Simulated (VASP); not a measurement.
# MgCdS2 (P4/mmm) in VASP: further runs

Aim: see how the results for MgCdS2 move with the level of theory and the settings. Levels: BLYP, PBEsol, LDA. Tasks: single point.

Everything below comes from runs of VASP 6.6.1. Logs are shortened: lines on timing, memory, paths and dates and some standing lists are left out, and cuts for length are marked.

### Step 1. Starting point

Symmetry: P4/mmm, No. 123, tetragonal system. Conventional cell: a = 3.808 Å, b = 3.808 Å, c = 5.386 Å, α = 90.00°, β = 90.00°, γ = 90.00°. Mg (site symmetry 4/mmm) has 6 S at 2.69 Å as nearest neighbours. Cd (site symmetry 4/mmm) has 6 S at 2.69 Å as nearest neighbours. S (site symmetry 4/mmm) has 4 Mg at 2.69 Å and 2 Cd at 2.69 Å as nearest neighbours. Around S (site symmetry 4/mmm) lie 4 Cd at 2.69 Å and 2 Mg at 2.69 Å.

The cell comes from a database or a generator and needn't be the stable form of this composition.

### Step 2. Single point, BLYP

Contents of INCAR:

```
PREC = Accurate
ENCUT = 520
EDIFF = 1E-7
ISMEAR = -1
SIGMA = 0.05
LREAL = F
LASPH = T
NELM = 80
ALGO = Normal
ISIF = 2
LWAVE = F
LCHARG = T
GGA = B5
ALDAX = 1.0
AGGAX = 1.0
AGGAC = 1.0
ALDAC = 0.0
LELF = T
LVHAR = T
NBANDS = 21
```

Contents of KPOINTS:

```
regular mesh
0
Gamma
  6 6 4
```

Contents of POSCAR:

```
MgCdS2
1.0
    3.8076760000      0.0000000000      0.0000000000
    0.0000000000      3.8076760000      0.0000000000
    0.0000000000      0.0000000000      5.3857040000
Mg Cd S
1 1 2
Direct
    0.5000000000      0.5000000000      0.5000000000
    0.0000000000      0.0000000000      0.0000000000
    0.0000000000      0.0000000000      0.5000000000
    0.5000000000      0.5000000000      0.0000000000
```

Potentials or basis: VASP PAW PBE potentials, release 64 (Mg, Cd, S).

The run is started by

```sh
cat potpaw_PBE.64/Mg/POTCAR potpaw_PBE.64/Cd/POTCAR potpaw_PBE.64/S/POTCAR > POTCAR
mpirun -np 1 vasp_std > vasp.out
```

OUTCAR:

```text
PREC = Accurate
   ENCUT = 520
   EDIFF = 1E-7
   ISMEAR = -1
   LREAL = F
   LASPH = T
   NELM = 80
   ISIF = 2
   GGA = B5

 ion  position               nearest neighbor table
   1  0.500  0.500  0.500-   3 2.69   3 2.69   3 2.69   3 2.69   4 2.69   4 2.69
   2  0.000  0.000  0.000-   4 2.69   4 2.69   4 2.69   4 2.69   3 2.69   3 2.69
   3  0.000  0.000  0.500-   1 2.69   1 2.69   1 2.69   1 2.69   2 2.69   2 2.69
   4  0.500  0.500  0.000-   2 2.69   2 2.69   2 2.69   2 2.69   1 2.69   1 2.69

  LATTYP: Found a simple tetragonal cell.
 ALAT       =     3.8076760000
 C/A-ratio  =     1.4144333709

  Lattice vectors:

 A1 = (   3.8076760000,   0.0000000000,   0.0000000000)
 A2 = (   0.0000000000,   3.8076760000,   0.0000000000)
 A3 = (   0.0000000000,   0.0000000000,   5.3857040000)

Analysis of symmetry for initial positions (statically):
=====================================================================
 Subroutine PRICEL returns:
 Original cell was already a primitive cell.

 Routine SETGRP: Setting up the symmetry group for a
 simple tetragonal supercell.

 Subroutine GETGRP returns: Found 16 space group operations
 (whereof 16 operations were pure point group operations)
 out of a pool of 16 trial point group operations.

The static configuration has the point symmetry D_4h.

Analysis of symmetry for dynamics (positions and initial velocities):
=====================================================================
 Subroutine PRICEL returns:
 Original cell was already a primitive cell.

 Routine SETGRP: Setting up the symmetry group for a
 simple tetragonal supercell.

 Subroutine GETGRP returns: Found 16 space group operations
 (whereof 16 operations were pure point group operations)
 out of a pool of 16 trial point group operations.

The dynamic configuration has the point symmetry D_4h.

 Subroutine INISYM returns: Found 16 space group operations
 (whereof 16 operations are pure point group operations),
 and found     1 'primitive' translations

----------------------------------------------------------------------------------------

                                     Primitive cell

  volume of cell :      78.0841

  direct lattice vectors                    reciprocal lattice vectors
     3.807676000  0.000000000  0.000000000     0.262627387  0.000000000  0.000000000
[... 83 lines left out ...]
   ICHARG =      2    charge: 1-file 2-atom 10-const
   ISPIN  =      1    spin polarized calculation?
   LNONCOLLINEAR =      F non collinear calculations
   LSORBIT =      F    spin-orbit coupling
   LASPH  =      T    aspherical Exc in radial PAW
   ENCUT  =  520.0 eV  38.22 Ry    6.18 a.u.   7.08  7.08 10.01*2*pi/ulx,y,z
   NELM   =     80;   NELMIN=  2; NELMDL= -5     # of ELM steps
   EDIFF  = 0.1E-06   stopping-criterion for ELM
   LREAL  =      F    real-space projection
   EDIFFG = 0.1E-05   stopping-criterion for IOM
   NSW    =      0    number of steps for IOM
   IBRION =     -1    ionic relax: 0-MD 1-quasi-New 2-CG
   NFREE  =      0    steps in history (QN), initial steepest desc. (CG)
   ISIF   =      2    stress and relaxation
   ISYM   =      2    0-nonsym 1-usesym 2-fastsym
   POTIM  = 0.5000    time-step for ionic-motion
   TEBEG  =    0.0;   TEEND  =   0.0 temperature during run
   PSTRESS=    0.0 pullay stress
   NELECT =      26.0000    total number of electrons
   NUPDOWN=      -1.0000    fix difference up-down
   EMIN   =  10.00;   EMAX   =-10.00  energy-range for DOS
   EFERMI =   0.00;   METHOD = LEGACY
   ISMEAR =    -1;   SIGMA  =   0.05  broadening in eV -4-tet -1-fermi 0-gaus
   EFERMI_NEDOS =   21; number of points for ismear=-14 and -15
   IALGO  =     38    algorithm
   IMIX   =      4    mixing-type and parameters
     AMIX     =   0.40;   BMIX     =  1.00
     AMIX_MAG =   1.60;   BMIX_MAG =  1.00
  volume/ion in A,a.u.               =      19.52       131.73
  Fermi-wavevector in a.u.,A,eV,Ry     =   1.134693  2.144259 17.517892  1.287529
  Thomas-Fermi vector in A             =   2.271397
   LORBIT       =      0    0 simple, 1 ext, 2 COOP (PROOUT), +10 PAW based schemes
   GGA     = B5    functional components
   LHFCALC =     F    Hartree Fock is set to
   AEXX    =    0.0000 exact exchange contribution
   IVDW    =     0    specifies the selected vdW correction
   LEPSILON=     F    determine dielectric tensor
   LRPA    =     F    only Hartree local field effects (RPA)
 non-spin polarized calculation
  energy-cutoff  :      520.00
  volume of cell :       78.08
 maximum number of plane-waves:      2116
   NGX = 15   NGY = 15   NGZ = 21

 number of electron      25.9999986 magnetization

 Free energy of the ion-electron system (eV)
  ---------------------------------------------------
  ext. energy  EPLUGINS =         0.00000000
  ---------------------------------------------------
  free energy    TOTEN  =       -12.09221811 eV

  energy without entropy =      -12.09070434  energy(sigma->0) =      -12.09146122

 E-fermi :   3.9916     XC(G=0):  -9.3770

 val. band max:        3.8630075378   @ k =   0.5000   0.0000   0.5000
 cond. band min:       4.0273894555   @ k =   0.5000   0.5000   0.0000
 fundamental gap:      0.1643819176
 Fermi energy:         3.9916238927

 k-point     1 :       0.0000    0.0000    0.0000
  band No.  band energies     occupation
      1      -9.0645      2.00000
      2      -7.9621      2.00000
      3      -4.0511      2.00000
      4      -3.9040      2.00000
      5      -3.8150      2.00000
      6      -3.8150      2.00000
[... 565 lines left out ...]
     20      10.8696      0.00000
     21      12.1739      0.00000

 [... further k-points ...]
[... 5 lines left out ...]
  --------------------------------------------------------------------------------------
  -------------------------------------------------------------------------------------
  Total        1.8168167      1.8168167      1.8117347      0.0000000      0.0000000     -0.0000000
  in kB       37.2785699     37.2785699     37.1742943      0.0000000      0.0000000     -0.0000000
  external PRESSURE =      37.2438114 kB  Pullay stress =       0.0000000 kB

 VOLUME and BASIS-vectors are now :
 -----------------------------------------------------------------------------
  energy-cutoff  :      520.00
  volume of cell :       78.08
      direct lattice vectors                 reciprocal lattice vectors
     3.807676000  0.000000000  0.000000000     0.262627387  0.000000000  0.000000000
     0.000000000  3.807676000  0.000000000     0.000000000  0.262627387  0.000000000
     0.000000000  0.000000000  5.385704000     0.000000000  0.000000000  0.185676747

 POSITION                                       TOTAL-FORCE (eV/Angst)
 -----------------------------------------------------------------------------------
      1.90384      1.90384      2.69285         0.000000      0.000000      0.000000
      0.00000      0.00000      0.00000         0.000000      0.000000      0.000000
      0.00000      0.00000      2.69285         0.000000      0.000000      0.000000
      1.90384      1.90384      0.00000         0.000000      0.000000      0.000000
 -----------------------------------------------------------------------------------
    total drift:                               -0.000000      0.000000     -0.000000

  FREE ENERGIE OF THE ION-ELECTRON SYSTEM (eV)
  ---------------------------------------------------
  free  energy   TOTEN  =       -12.0922181091 eV

  energy  without entropy=      -12.0907043377  energy(sigma->0) =      -12.09146122
```

OSZICAR:

```text
N       E                     dE             d eps       ncg     rms          rms(c)
DAV:   1     0.155827320802E+03    0.15583E+03   -0.12407E+04  1268   0.111E+03
DAV:   2    -0.367065737825E+01   -0.15950E+03   -0.15183E+03  1431   0.255E+02
DAV:   3    -0.133475049391E+02   -0.96768E+01   -0.96245E+01  1562   0.634E+01
DAV:   4    -0.134425161409E+02   -0.95011E-01   -0.94983E-01  1408   0.637E+00
DAV:   5    -0.134437537968E+02   -0.12377E-02   -0.12376E-02  1549   0.747E-01    0.850E+00
DAV:   6    -0.121382016177E+02    0.13056E+01   -0.25463E+00  1467   0.155E+01    0.721E+00
DAV:   7    -0.120888957462E+02    0.49306E-01   -0.72396E-01  1453   0.478E+00    0.470E+00
DAV:   8    -0.120933450950E+02   -0.44493E-02   -0.61704E-02  1378   0.256E+00    0.585E-01
DAV:   9    -0.120919337471E+02    0.14113E-02   -0.99063E-03  1477   0.113E+00    0.205E-01
DAV:  10    -0.120921574172E+02   -0.22367E-03   -0.10036E-03  1395   0.242E-01    0.669E-02
DAV:  11    -0.120922305802E+02   -0.73163E-04   -0.21464E-04  1373   0.118E-01    0.693E-02
DAV:  12    -0.120922185173E+02    0.12063E-04   -0.46482E-05  1458   0.493E-02    0.188E-02
DAV:  13    -0.120922182598E+02    0.25749E-06   -0.42369E-06  1430   0.122E-02    0.632E-03
DAV:  14    -0.120922181140E+02    0.14580E-06   -0.44471E-07  1476   0.620E-03    0.170E-03
DAV:  15    -0.120922181091E+02    0.49022E-08   -0.60350E-08   755   0.215E-03
   1 F= -.12092218E+02 E0= -.12091461E+02  d E =-.151377E-02
```

Wall time 33 s (1 thread of Intel Xeon 6975P-C (Granite Rapids), shared host); peak memory 0.2 GiB.

What came out:

```
Free energy            : -12.0922 eV
Pressure               : 3.7 GPa
Band gap on the k mesh : 0.16 eV, indirect (least direct gap 1.35 eV)
```

Levels at points of the mesh, in eV from the valence-band top:
```
           k point  band 9  band 10  band 11  band 12  band 13  band 14  band 15  band 16  band 17  band 18
(0.00, 0.00, 0.00)   -2.20    -2.20    -0.76    -0.76    -0.76     0.59     2.24     5.04     8.39     8.39
(0.50, 0.00, 0.00)   -3.95    -2.76    -2.29    -1.21    -0.12     4.69     4.76     5.85     6.14     6.84
(0.50, 0.50, 0.00)   -4.35    -2.25    -2.19    -2.19    -2.14     0.16     1.91     5.25     5.25    10.43
(0.00, 0.00, 0.50)   -2.70    -1.64    -1.64    -1.36    -1.36     3.21     3.88     5.44     6.86     7.03
(0.50, 0.00, 0.50)   -4.51    -1.13    -1.04    -0.08     0.00     3.79     3.89     5.95     6.04     6.10
(0.50, 0.50, 0.50)   -3.57    -3.19    -3.19    -3.01    -2.75     3.51     4.13     6.85     7.10     7.24
```

Caveat: the PAW data sets were made with another functional, which shifts forces and pressure a little. A k mesh can miss the band edges.

### Step 3. Single point, PBEsol

Contents of INCAR:

```
  ALGO = Normal
  EDIFF = 1E-7
  ENCUT = 520
  GGA = PS
  ISIF = 2
  ISMEAR = -1
  LASPH = True
  LCHARG = False
  LREAL = False
  LWAVE = False
  NBANDS = 21
  NELM = 60
  PREC = Accurate
  SIGMA = 0.05
```

Contents of KPOINTS:

```
k-points
0
Gamma
  6 6 4
```

POSCAR is that of step 2.

Potentials or basis: VASP PAW PBE potentials, release 64 (Mg, Cd, S).

The run is started by

```sh
cat potpaw_PBE.64/Mg/POTCAR potpaw_PBE.64/Cd/POTCAR potpaw_PBE.64/S/POTCAR > POTCAR
mpirun -np 1 vasp_std > vasp.out
```

Run time: 17 s. Hardware: 1 thread of Intel Xeon 6975P-C (Granite Rapids), shared host; peak memory 0.21 GiB.

It converged, with:

```yaml
Free_energy: -15.5946 eV
Pressure: -3.0 GPa
Band_gap_on_the_k_mesh: 0.10 eV, indirect (least direct gap 1.26 eV)
```

Levels at points of the mesh, in eV from the valence-band top:
| k point | band 11 | band 12 | band 13 | band 14 | band 15 | band 16 |
| --- | --- | --- | --- | --- | --- | --- |
| (0.00, 0.00, 0.00) | -0.74 | -0.74 | -0.74 | 0.52 | 2.08 | 4.62 |
| (0.50, 0.00, 0.00) | -2.35 | -1.20 | -0.12 | 4.53 | 4.55 | 5.72 |
| (0.50, 0.50, 0.00) | -2.24 | -2.24 | -2.17 | 0.10 | 1.87 | 4.81 |
| (0.00, 0.00, 0.50) | -1.69 | -1.36 | -1.36 | 3.17 | 3.82 | 5.04 |
| (0.50, 0.00, 0.50) | -1.02 | -0.08 | 0.00 | 3.41 | 3.50 | 5.78 |
| (0.50, 0.50, 0.50) | -3.28 | -3.08 | -2.79 | 3.53 | 4.17 | 6.69 |

Caveat: the PAW data sets were made with another functional, which shifts forces and pressure a little.

### Step 4. Single point, LDA

Contents of INCAR:

```
SYSTEM = MgCdS2
ALGO = Normal ; EDIFF = 1E-7
ENCUT = 520 ; GGA = CA
ISIF = 2 ; ISMEAR = -1
LASPH = .TRUE. ; LCHARG = .TRUE.
LELF = .TRUE. ; LREAL = .FALSE.
LVHAR = .TRUE. ; LWAVE = .FALSE.
NBANDS = 21 ; NELM = 80
PREC = Accurate ; SIGMA = 0.05
```

Contents of KPOINTS:

```
k-points
0
G
  6 6 4
  0 0 0
```

POSCAR is that of step 3.

Potentials or basis: VASP PAW LDA potentials, release 64 (Mg, Cd, S).

The run is started by

```sh
cat potpaw_LDA.64/Mg/POTCAR potpaw_LDA.64/Cd/POTCAR potpaw_LDA.64/S/POTCAR > POTCAR
mpirun -np 1 vasp_std > vasp.out
```

It took 16 s on 1 thread of Intel Xeon 6975P-C (Granite Rapids), shared host; peak memory 0.18 GiB.

The run converged. Its results:

* Free energy: -16.7138 eV
* Pressure: -5.6 GPa
* Band gap on the k mesh: none (metal or under the smearing width)

Stress tensor (GPa, compression positive):
```
-5.58  0.00  0.00
 0.00 -5.58  0.00
 0.00  0.00 -5.74
```

Levels at points of the mesh, in eV from the Fermi level:
```
           k point  band 9  band 10  band 11  band 12  band 13  band 14  band 15  band 16  band 17  band 18
(0.00, 0.00, 0.00)   -2.33    -2.33    -0.82    -0.81    -0.81     0.32     1.89     4.56     8.05     8.05
(0.50, 0.00, 0.00)   -4.12    -2.96    -2.42    -1.26    -0.19     4.38     4.40     5.57     5.89     6.54
(0.50, 0.50, 0.00)   -4.59    -2.41    -2.32    -2.32    -2.24    -0.10     1.65     4.75     4.75    10.00
(0.00, 0.00, 0.50)   -2.87    -1.77    -1.77    -1.43    -1.43     3.00     3.62     4.97     6.50     6.67
(0.50, 0.00, 0.50)   -4.69    -1.18    -1.08    -0.16    -0.07     3.30     3.40     5.63     5.74     5.78
(0.50, 0.50, 0.50)   -3.82    -3.34    -3.34    -3.21    -2.88     3.37     3.96     6.52     6.77     6.81
```

### Step 5. Overview

| level | potentials or basis | gap on the mesh (eV) | pressure (GPa) |
| --- | --- | --- | --- |
| BLYP | VASP PAW PBE potentials, release 64 (Mg, Cd, S) | 0.16 | 3.7 |
| PBEsol | VASP PAW PBE potentials, release 64 (Mg, Cd, S) | 0.10 | -3.0 |
| LDA | VASP PAW LDA potentials, release 64 (Mg, Cd, S) | none | -5.6 |

Alike in all rows: task single point; no spin polarisation; cell as given; k mesh 6 × 6 × 4; cutoff (eV) 520; smearing fermi-dirac 0.05 eV.

Caveats: the PAW data sets were made with another functional, which shifts forces and pressure a little (some runs).

Total energies depend on the potentials used, so only differences within one code and one set of settings carry meaning.
